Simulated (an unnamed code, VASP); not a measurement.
# AlCo in two plane-wave programs, part 2 of 2

Aim: how closely do two programs agree when they are given the same cell, functional and k mesh? The cell is taken from a series of runs on this material, whose earlier steps may have relaxed, scaled, displaced or heated it; both programs get it as it stands.

VASP 6.6.1 and the unnamed code.

So far: Starting point; the unnamed code: zone-centre phonons, PBEsol.

## (3) VASP: zone-centre phonons, PBEsol

Level of this step: PBEsol, no spin polarisation; plane waves and PAW (Al, Co) (VASP).

The same cell, functional, mesh and smearing now go to VASP, with its own data sets.

Lines of VASP's logs that name or quote its potential files are left out.

INCAR

```
SYSTEM = AlCo
PREC = Accurate
ENCUT = 600
EDIFF = 1E-08
NELM = 120
ISMEAR = 1
SIGMA = 0.2
LREAL = .FALSE.
ALGO = Normal
GGA = PS
NBANDS = 12
LASPH = .TRUE.
LORBIT = 11
LWAVE = .FALSE.
LCHARG = .FALSE.
ISIF = 2
IBRION = 8
GGA_COMPAT = .FALSE.
KPAR = 2
```

POSCAR

```
AlCo
1.0
    2.8469596191      0.0000000000      0.0000000000
    0.0000000000      2.8469596191      0.0000000000
    0.0000000000      0.0000000000      2.7375426596
Al Co
1 1
Direct
    0.0000000000      0.0000000000      0.0000000000
    0.5000000000      0.5000000000      0.5000000000
```

KPOINTS

```
Automatic mesh
0
Gamma
16 16 16
0 0 0
```

The projector-augmented-wave data sets are Al and Co (PBE family, release 64).

Started as:

```sh
$ mpirun -np 2 vasp_std
```

Numbers of over 12 decimals in the logs are rounded to 6 here.

Output:

```text
[banner, memory and clock lines left out]
running    2 mpi-ranks, on    1 nodes
 distrk:  each k-point on    1 cores,    2 groups
 distr:  one band on    1 cores,    1 groups

 POSCAR found type information on POSCAR AlCo
 POSCAR found :  2 types and       2 ions
|                                                                             |
|               ----> ADVICE to this user running VASP <----                  |
|                                                                             |
|     You enforced a specific xc type in the INCAR file but a different       |
|     [... a line on the potential file left out ...]
|     I HOPE YOU KNOW WHAT YOU ARE DOING!                                     |
|                                                                             |

 LDA part: xc-table for (Slater+PW92), standard interpolation
 POSCAR, INCAR and KPOINTS ok, starting setup
 FFT: planning ... GRIDC
 FFT: planning ... GRID_SOFT
 FFT: planning ... GRID
 WAVECAR not read
 entering main loop
       N       E                     dE             d eps       ncg     rms          rms(c)
DAV:   1     0.398183950103E+02    0.39818E+02   -0.58236E+03  9788   0.119E+03
DAV:   2    -0.132172479802E+02   -0.53036E+02   -0.48921E+02  9952   0.194E+02
DAV:   3    -0.149594302586E+02   -0.17422E+01   -0.17266E+01 11876   0.411E+01
DAV:   4    -0.149869480644E+02   -0.27518E-01   -0.27508E-01 10956   0.464E+00
DAV:   5    -0.149878773907E+02   -0.92933E-03   -0.92930E-03 11804   0.947E-01    0.137E+01
DAV:   6    -0.177388788747E+02   -0.27510E+01   -0.66492E+01 10836   0.112E+02    0.177E+01
DAV:   7    -0.131110771100E+02    0.46278E+01   -0.30788E+01 10908   0.713E+01    0.195E+00
DAV:   8    -0.130779694198E+02    0.33108E-01   -0.20471E-01 10616   0.368E+00    0.116E+00
DAV:   9    -0.130634422188E+02    0.14527E-01   -0.22726E-02 13056   0.191E+00    0.309E-01
DAV:  10    -0.130629416957E+02    0.50052E-03   -0.45077E-04 11204   0.180E-01    0.145E-01
DAV:  11    -0.130629186376E+02    0.23058E-04   -0.24585E-05 11816   0.429E-02    0.892E-03
DAV:  12    -0.130629179035E+02    0.73409E-06   -0.25056E-06 12744   0.162E-02    0.561E-03
DAV:  13    -0.130629178433E+02    0.60208E-07   -0.17537E-07 12172   0.316E-03    0.119E-03
DAV:  14    -0.130629178852E+02   -0.41868E-07   -0.49643E-09  6700   0.678E-04    0.337E-04
DAV:  15    -0.130629178960E+02   -0.10823E-07   -0.79893E-10  5652   0.288E-04    0.164E-04
DAV:  16    -0.130629178969E+02   -0.90154E-09   -0.37423E-10  5372   0.256E-04
   1 F= -.13062918E+02 E0= -.13062730E+02  d E =-.564872E-03
 Linear response reoptimize wavefunctions to high precision
DAV:   1    -0.130629178969E+02    0.26603E-10   -0.66106E-11  5784   0.880E-05
 Linear response DOF=           4
 Linear response progress:
  Degree of freedom:   1/  4
       N       E                     dE             d eps       ncg     rms          rms(c)
RMM:   1    -0.635548475409E-02   -0.63555E-02    0.21102E-03 38988   0.660E-01
RMM:   2    -0.601281890335E-02    0.34267E-03   -0.10790E-04 26179   0.240E-01    0.634E-02
RMM:   3    -0.599570543069E-02    0.17113E-04   -0.13460E-04 28359   0.896E-02    0.306E-02
RMM:   4    -0.607886212899E-02   -0.83157E-04   -0.49209E-05 28395   0.521E-02    0.616E-03
RMM:   5    -0.608647991132E-02   -0.76178E-05   -0.31651E-06 28985   0.131E-02    0.236E-03
RMM:   6    -0.608830758719E-02   -0.18277E-05   -0.20123E-07 26887   0.442E-03    0.142E-03
RMM:   7    -0.608847036823E-02   -0.16278E-06   -0.35909E-08 26277   0.249E-03    0.629E-04
RMM:   8    -0.608830020529E-02    0.17016E-06   -0.11900E-08 30974   0.724E-04    0.329E-04
RMM:   9    -0.608863637314E-02   -0.33617E-06   -0.12583E-09 30849   0.192E-04    0.105E-05
RMM:  10    -0.608859673919E-02    0.39634E-07   -0.99073E-11 31507   0.578E-05    0.214E-05
RMM:  11    -0.608861497298E-02   -0.18234E-07   -0.12325E-10 30658   0.208E-05    0.446E-06
RMM:  12    -0.608861263566E-02    0.23373E-08   -0.75569E-11 30986   0.982E-06    0.981E-07
 first order change of Fermi-energy   0.10119E-03
 force on displaced ion       1 direction 1 :  -8.282   0.000   0.000
 Linear response progress:
  Degree of freedom:   2/  4
       N       E                     dE             d eps       ncg     rms          rms(c)
RMM:   1    -0.560102801341E-02   -0.56010E-02   -0.12305E-04 21285   0.591E-01
RMM:   2    -0.533861637452E-02    0.26241E-03   -0.14910E-04 14768   0.205E-01    0.556E-02
RMM:   3    -0.533660829086E-02    0.20081E-05   -0.88500E-05 15770   0.731E-02    0.284E-02
RMM:   4    -0.541228140078E-02   -0.75673E-04   -0.35863E-05 15705   0.448E-02    0.557E-03
RMM:   5    -0.541971071768E-02   -0.74293E-05   -0.21724E-06 16125   0.111E-02    0.226E-03
RMM:   6    -0.542185680919E-02   -0.21461E-05   -0.38455E-08 16287   0.246E-03    0.471E-04
RMM:   7    -0.542173130046E-02    0.12551E-06   -0.83706E-09 16238   0.784E-04    0.411E-04
RMM:   8    -0.542175470904E-02   -0.23409E-07   -0.78955E-10 15136   0.387E-04    0.291E-04
RMM:   9    -0.542197769871E-02   -0.22299E-06   -0.39150E-10 17116   0.136E-04    0.850E-06
RMM:  10    -0.542196619620E-02    0.11503E-07    0.25217E-11 17127   0.414E-05    0.263E-05
RMM:  11    -0.542197363532E-02   -0.74391E-08   -0.43376E-11 17082   0.155E-05    0.728E-07
 first order change of Fermi-energy   0.46283E-04
 force on displaced ion       1 direction 3 :  -0.000   0.000  -8.219
 Linear response progress:
  Degree of freedom:   3/  4
       N       E                     dE             d eps       ncg     rms          rms(c)
RMM:   1    -0.168246995716E+00   -0.16825E+00   -0.10520E-01 26044   0.259E+00
RMM:   2    -0.167848696858E+00    0.39830E-03   -0.26850E-03 26252   0.542E-01    0.167E-01
RMM:   3    -0.167796604956E+00    0.52092E-04   -0.17813E-04 27496   0.111E-01    0.998E-02
RMM:   4    -0.168186129200E+00   -0.38952E-03   -0.20895E-04 29305   0.109E-01    0.731E-03
RMM:   5    -0.168152447846E+00    0.33681E-04   -0.52498E-06 30220   0.233E-02    0.507E-03
RMM:   6    -0.168138855832E+00    0.13592E-04   -0.38226E-07 27194   0.726E-03    0.381E-03
RMM:   7    -0.168106349528E+00    0.32506E-04   -0.11104E-07 26442   0.448E-03    0.227E-04
RMM:   8    -0.168103338452E+00    0.30111E-05   -0.18600E-08 31416   0.122E-03    0.757E-05
RMM:   9    -0.168103053986E+00    0.28447E-06   -0.30952E-09 31722   0.286E-04    0.270E-05
RMM:  10    -0.168103102826E+00   -0.48841E-07   -0.16601E-09 32763   0.862E-05    0.105E-05
RMM:  11    -0.168103154997E+00   -0.52171E-07   -0.17083E-09 31575   0.391E-05    0.273E-06
RMM:  12    -0.168103129837E+00    0.25161E-07   -0.16856E-09 32504   0.242E-05    0.955E-07
RMM:  13    -0.168103125373E+00    0.44636E-08   -0.17085E-09 29680   0.192E-05    0.251E-07
 first order change of Fermi-energy   0.12999E-02
 force on displaced ion       2 direction 1 :  -8.281   0.000   0.000
 Linear response progress:
  Degree of freedom:   4/  4
       N       E                     dE             d eps       ncg     rms          rms(c)
RMM:   1    -0.166926016780E+00   -0.16693E+00   -0.10282E-01 14528   0.260E+00
RMM:   2    -0.166889879484E+00    0.36137E-04   -0.27334E-03 14595   0.532E-01    0.171E-01
RMM:   3    -0.166738255985E+00    0.15162E-03   -0.17922E-04 15208   0.115E-01    0.103E-01
RMM:   4    -0.167053845478E+00   -0.31559E-03   -0.27084E-04 16097   0.125E-01    0.864E-03
RMM:   5    -0.167035566821E+00    0.18279E-04   -0.68417E-06 16583   0.278E-02    0.685E-03
RMM:   6    -0.167021527276E+00    0.14040E-04   -0.28250E-07 15520   0.555E-03    0.568E-03
RMM:   7    -0.166968929315E+00    0.52598E-04   -0.50038E-07 15004   0.751E-03    0.799E-04
RMM:   8    -0.166967985028E+00    0.94429E-06   -0.57548E-08 17128   0.203E-03    0.478E-04
RMM:   9    -0.166972223340E+00   -0.42383E-05   -0.19125E-08 16041   0.114E-03    0.181E-04
RMM:  10    -0.166970315168E+00    0.19082E-05   -0.46669E-09 16807   0.391E-04    0.319E-05
RMM:  11    -0.166970456497E+00   -0.14133E-06   -0.28583E-09 17883   0.956E-05    0.183E-05
RMM:  12    -0.166970621007E+00   -0.16451E-06   -0.27971E-09 17154   0.635E-05    0.486E-06
RMM:  13    -0.166970595937E+00    0.25069E-07   -0.27495E-09 17911   0.351E-05    0.116E-06
RMM:  14    -0.166970587237E+00    0.86999E-08   -0.30990E-09 17198   0.256E-05    0.266E-07
 first order change of Fermi-energy   0.25334E-02
 force on displaced ion       2 direction 3 :  -0.000  -0.000  -8.222
 Linear response finished
```

Parts of OUTCAR (step 3):

```text
ion  position               nearest neighbor table
   1  0.000  0.000  0.000-   2 2.43   2 2.43   2 2.43   2 2.43   2 2.43   2 2.43   2 2.43   2 2.43

  LATTYP: Found a simple tetragonal cell.
 ALAT       =     2.8469596191
 C/A-ratio  =     0.9615670841

 Subroutine GETGRP returns: Found 16 space group operations
 (whereof 16 operations were pure point group operations)

The static configuration has the point symmetry D_4h.

 Found    405 irreducible k-points:

   k-points           NKPTS =    405   k-points in BZ     NKDIM =    405   number of bands    NBANDS=     12

   dimension x,y,z NGX =    24 NGY =   24 NGZ =   24
   dimension x,y,z NGXF=    48 NGYF=   48 NGZF=   48

   ENCUT  =  600.0 eV  44.10 Ry    6.64 a.u.   5.69  5.69  5.47*2*pi/ulx,y,z

   NELECT =      12.0000    total number of electrons

 k-points in reciprocal lattice and weights: Automatic mesh
   0.00000000  0.00000000  0.00000000       0.000
   0.06250000  0.00000000  0.00000000       0.001
   0.12500000  0.00000000  0.00000000       0.001
   0.18750000  0.00000000  0.00000000       0.001
   0.25000000  0.00000000  0.00000000       0.001
   0.31250000  0.00000000  0.00000000       0.001
   0.37500000  0.00000000  0.00000000       0.001
   0.43750000  0.00000000  0.00000000       0.001
   0.50000000  0.00000000  0.00000000       0.000
[...]
0.50000000  0.43750000  0.50000000       0.001
   0.50000000  0.50000000  0.50000000       0.000

 average (electrostatic) potential at core
       1 -68.3039       2 -77.0983

  Total        0.0125926      0.0125926      1.1981549      0.0000000      0.0000000      0.0000000
  in kB        0.9092929      0.9092929     86.5167221      0.0000000      0.0000000      0.0000000
  external PRESSURE =      29.4451026 kB  Pullay stress =       0.0000000 kB

  energy-cutoff  :      600.00
  volume of cell :       22.19
      direct lattice vectors                 reciprocal lattice vectors
     2.846959619  0.000000000  0.000000000     0.351251909  0.000000000  0.000000000
     0.000000000  2.846959619  0.000000000     0.000000000  0.351251909  0.000000000
     0.000000000  0.000000000  2.737542660     0.000000000  0.000000000  0.365291111

 POSITION                                       TOTAL-FORCE (eV/Angst)
 -----------------------------------------------------------------------------------
      0.00000      0.00000      0.00000         0.000000      0.000000      0.000000
      1.42348      1.42348      1.36877         0.000000      0.000000      0.000000
 -----------------------------------------------------------------------------------
    total drift:                                0.000000     -0.000000     -0.000000

 Eigenvectors and eigenvalues of the dynamical matrix
 ----------------------------------------------------

   1 f  =   10.457799 THz    65.708288 2PiTHz  348.834618 cm-1    43.249961 meV
             X         Y         Z           dx          dy          dz
      0.000000  0.000000  0.000000     0.704399   -0.435677    0.000000
      1.423480  1.423480  1.368771    -0.476572    0.294764    0.000000

   2 f  =   10.457799 THz    65.708288 2PiTHz  348.834618 cm-1    43.249961 meV
             X         Y         Z           dx          dy          dz
      0.000000  0.000000  0.000000    -0.435677   -0.704399    0.000000
      1.423480  1.423480  1.368771     0.294764    0.476572    0.000000

   3 f  =   10.418482 THz    65.461255 2PiTHz  347.523164 cm-1    43.087362 meV
             X         Y         Z           dx          dy          dz
      0.000000  0.000000  0.000000     0.000000    0.000000    0.828170
      1.423480  1.423480  1.368771     0.000000   -0.000000   -0.560477

   4 f/i=    0.000449 THz     0.002823 2PiTHz    0.014989 cm-1     0.001858 meV
             X         Y         Z           dx          dy          dz
      0.000000  0.000000  0.000000    -0.012949   -0.560213    0.000000
      1.423480  1.423480  1.368771    -0.019139   -0.828026    0.000000

   5 f/i=    0.000449 THz     0.002823 2PiTHz    0.014989 cm-1     0.001858 meV
             X         Y         Z           dx          dy          dz
      0.000000  0.000000  0.000000     0.560213   -0.012949    0.000000
      1.423480  1.423480  1.368771     0.828026   -0.019139    0.000000

   6 f/i=    0.000989 THz     0.006215 2PiTHz    0.032995 cm-1     0.004091 meV
             X         Y         Z           dx          dy          dz
      0.000000  0.000000  0.000000     0.000000   -0.000000   -0.560477
      1.423480  1.423480  1.368771     0.000000   -0.000000   -0.828170

 ELASTIC MODULI CONTR FROM IONIC RELAXATION (kBar)
 Direction    XX          YY          ZZ          XY          YZ          ZX
 --------------------------------------------------------------------------------
 XX           0.0000      0.0000      0.0000      0.0000      0.0000      0.0000
 YY           0.0000      0.0000      0.0000      0.0000      0.0000      0.0000
 ZZ           0.0000      0.0000      0.0000      0.0000      0.0000      0.0000
 XY           0.0000      0.0000      0.0000      0.0000      0.0000      0.0000
 YZ           0.0000      0.0000      0.0000      0.0000      0.0000      0.0000
 ZX           0.0000      0.0000      0.0000      0.0000      0.0000      0.0000
 --------------------------------------------------------------------------------
```

This run has no spin polarisation, so a moment on Co, if there is one, isn't seen.

## (4) Differences

Known differences besides the potentials themselves: the data sets hold 20 valence electrons in the unnamed code (on its PAW soft_1 files) and 12 in VASP; the cutoff is 420 eV in the unnamed code and 600 eV in VASP; the unnamed code makes its cores anew for this functional, VASP keeps those of its PBE data sets. Total energies have different zeros and are not compared.

Both answers:

| quantity | unnamed code | VASP | difference |
| --- | --- | --- | --- |
| optical mode 1 (cm⁻¹) | 346.3 | 347.5 | -0.35 % |
| optical mode 2 to 3 (cm⁻¹) | 347.4 | 348.8 | -0.41 % |

Modes are paired by rising frequency, not by their patterns, so a pair may set unlike modes beside each other; they are those without the splitting of longitudinal modes.

## (5) Summary of results

| Item | Value |
| --- | --- |
| r.m.s. difference of the optical zone-centre modes, each program's sorted by frequency (zone-centre phonons, PBEsol) | 1.4 cm⁻¹ |

The r.m.s. difference of the optical zone-centre modes, each program's sorted by frequency is 1.4 cm⁻¹ (zone-centre phonons, PBEsol). The data sets hold unlike numbers of valence electrons (20 in the unnamed code and 12 in VASP), so part of the differences may come from the potentials. Such differences can come from data sets, numerical settings and the points named under the comparisons, not from the functional's error against experiment.

[Lines on the potential files, build, host, timing and source positions are cut from VASP's logs without a mark.]

[Logs are printed without paths, hosts, clocks, repeated set-up lines and the standing remarks that a program may print on its own settings, such as how far it seeks lower states.]

[Hosts, paths, dates, database ids (printed as entryN), source tags and the programs' standing remarks are cut or masked in the printed files.]

[VASP runs that did not converge can be left out without a line of their own.]
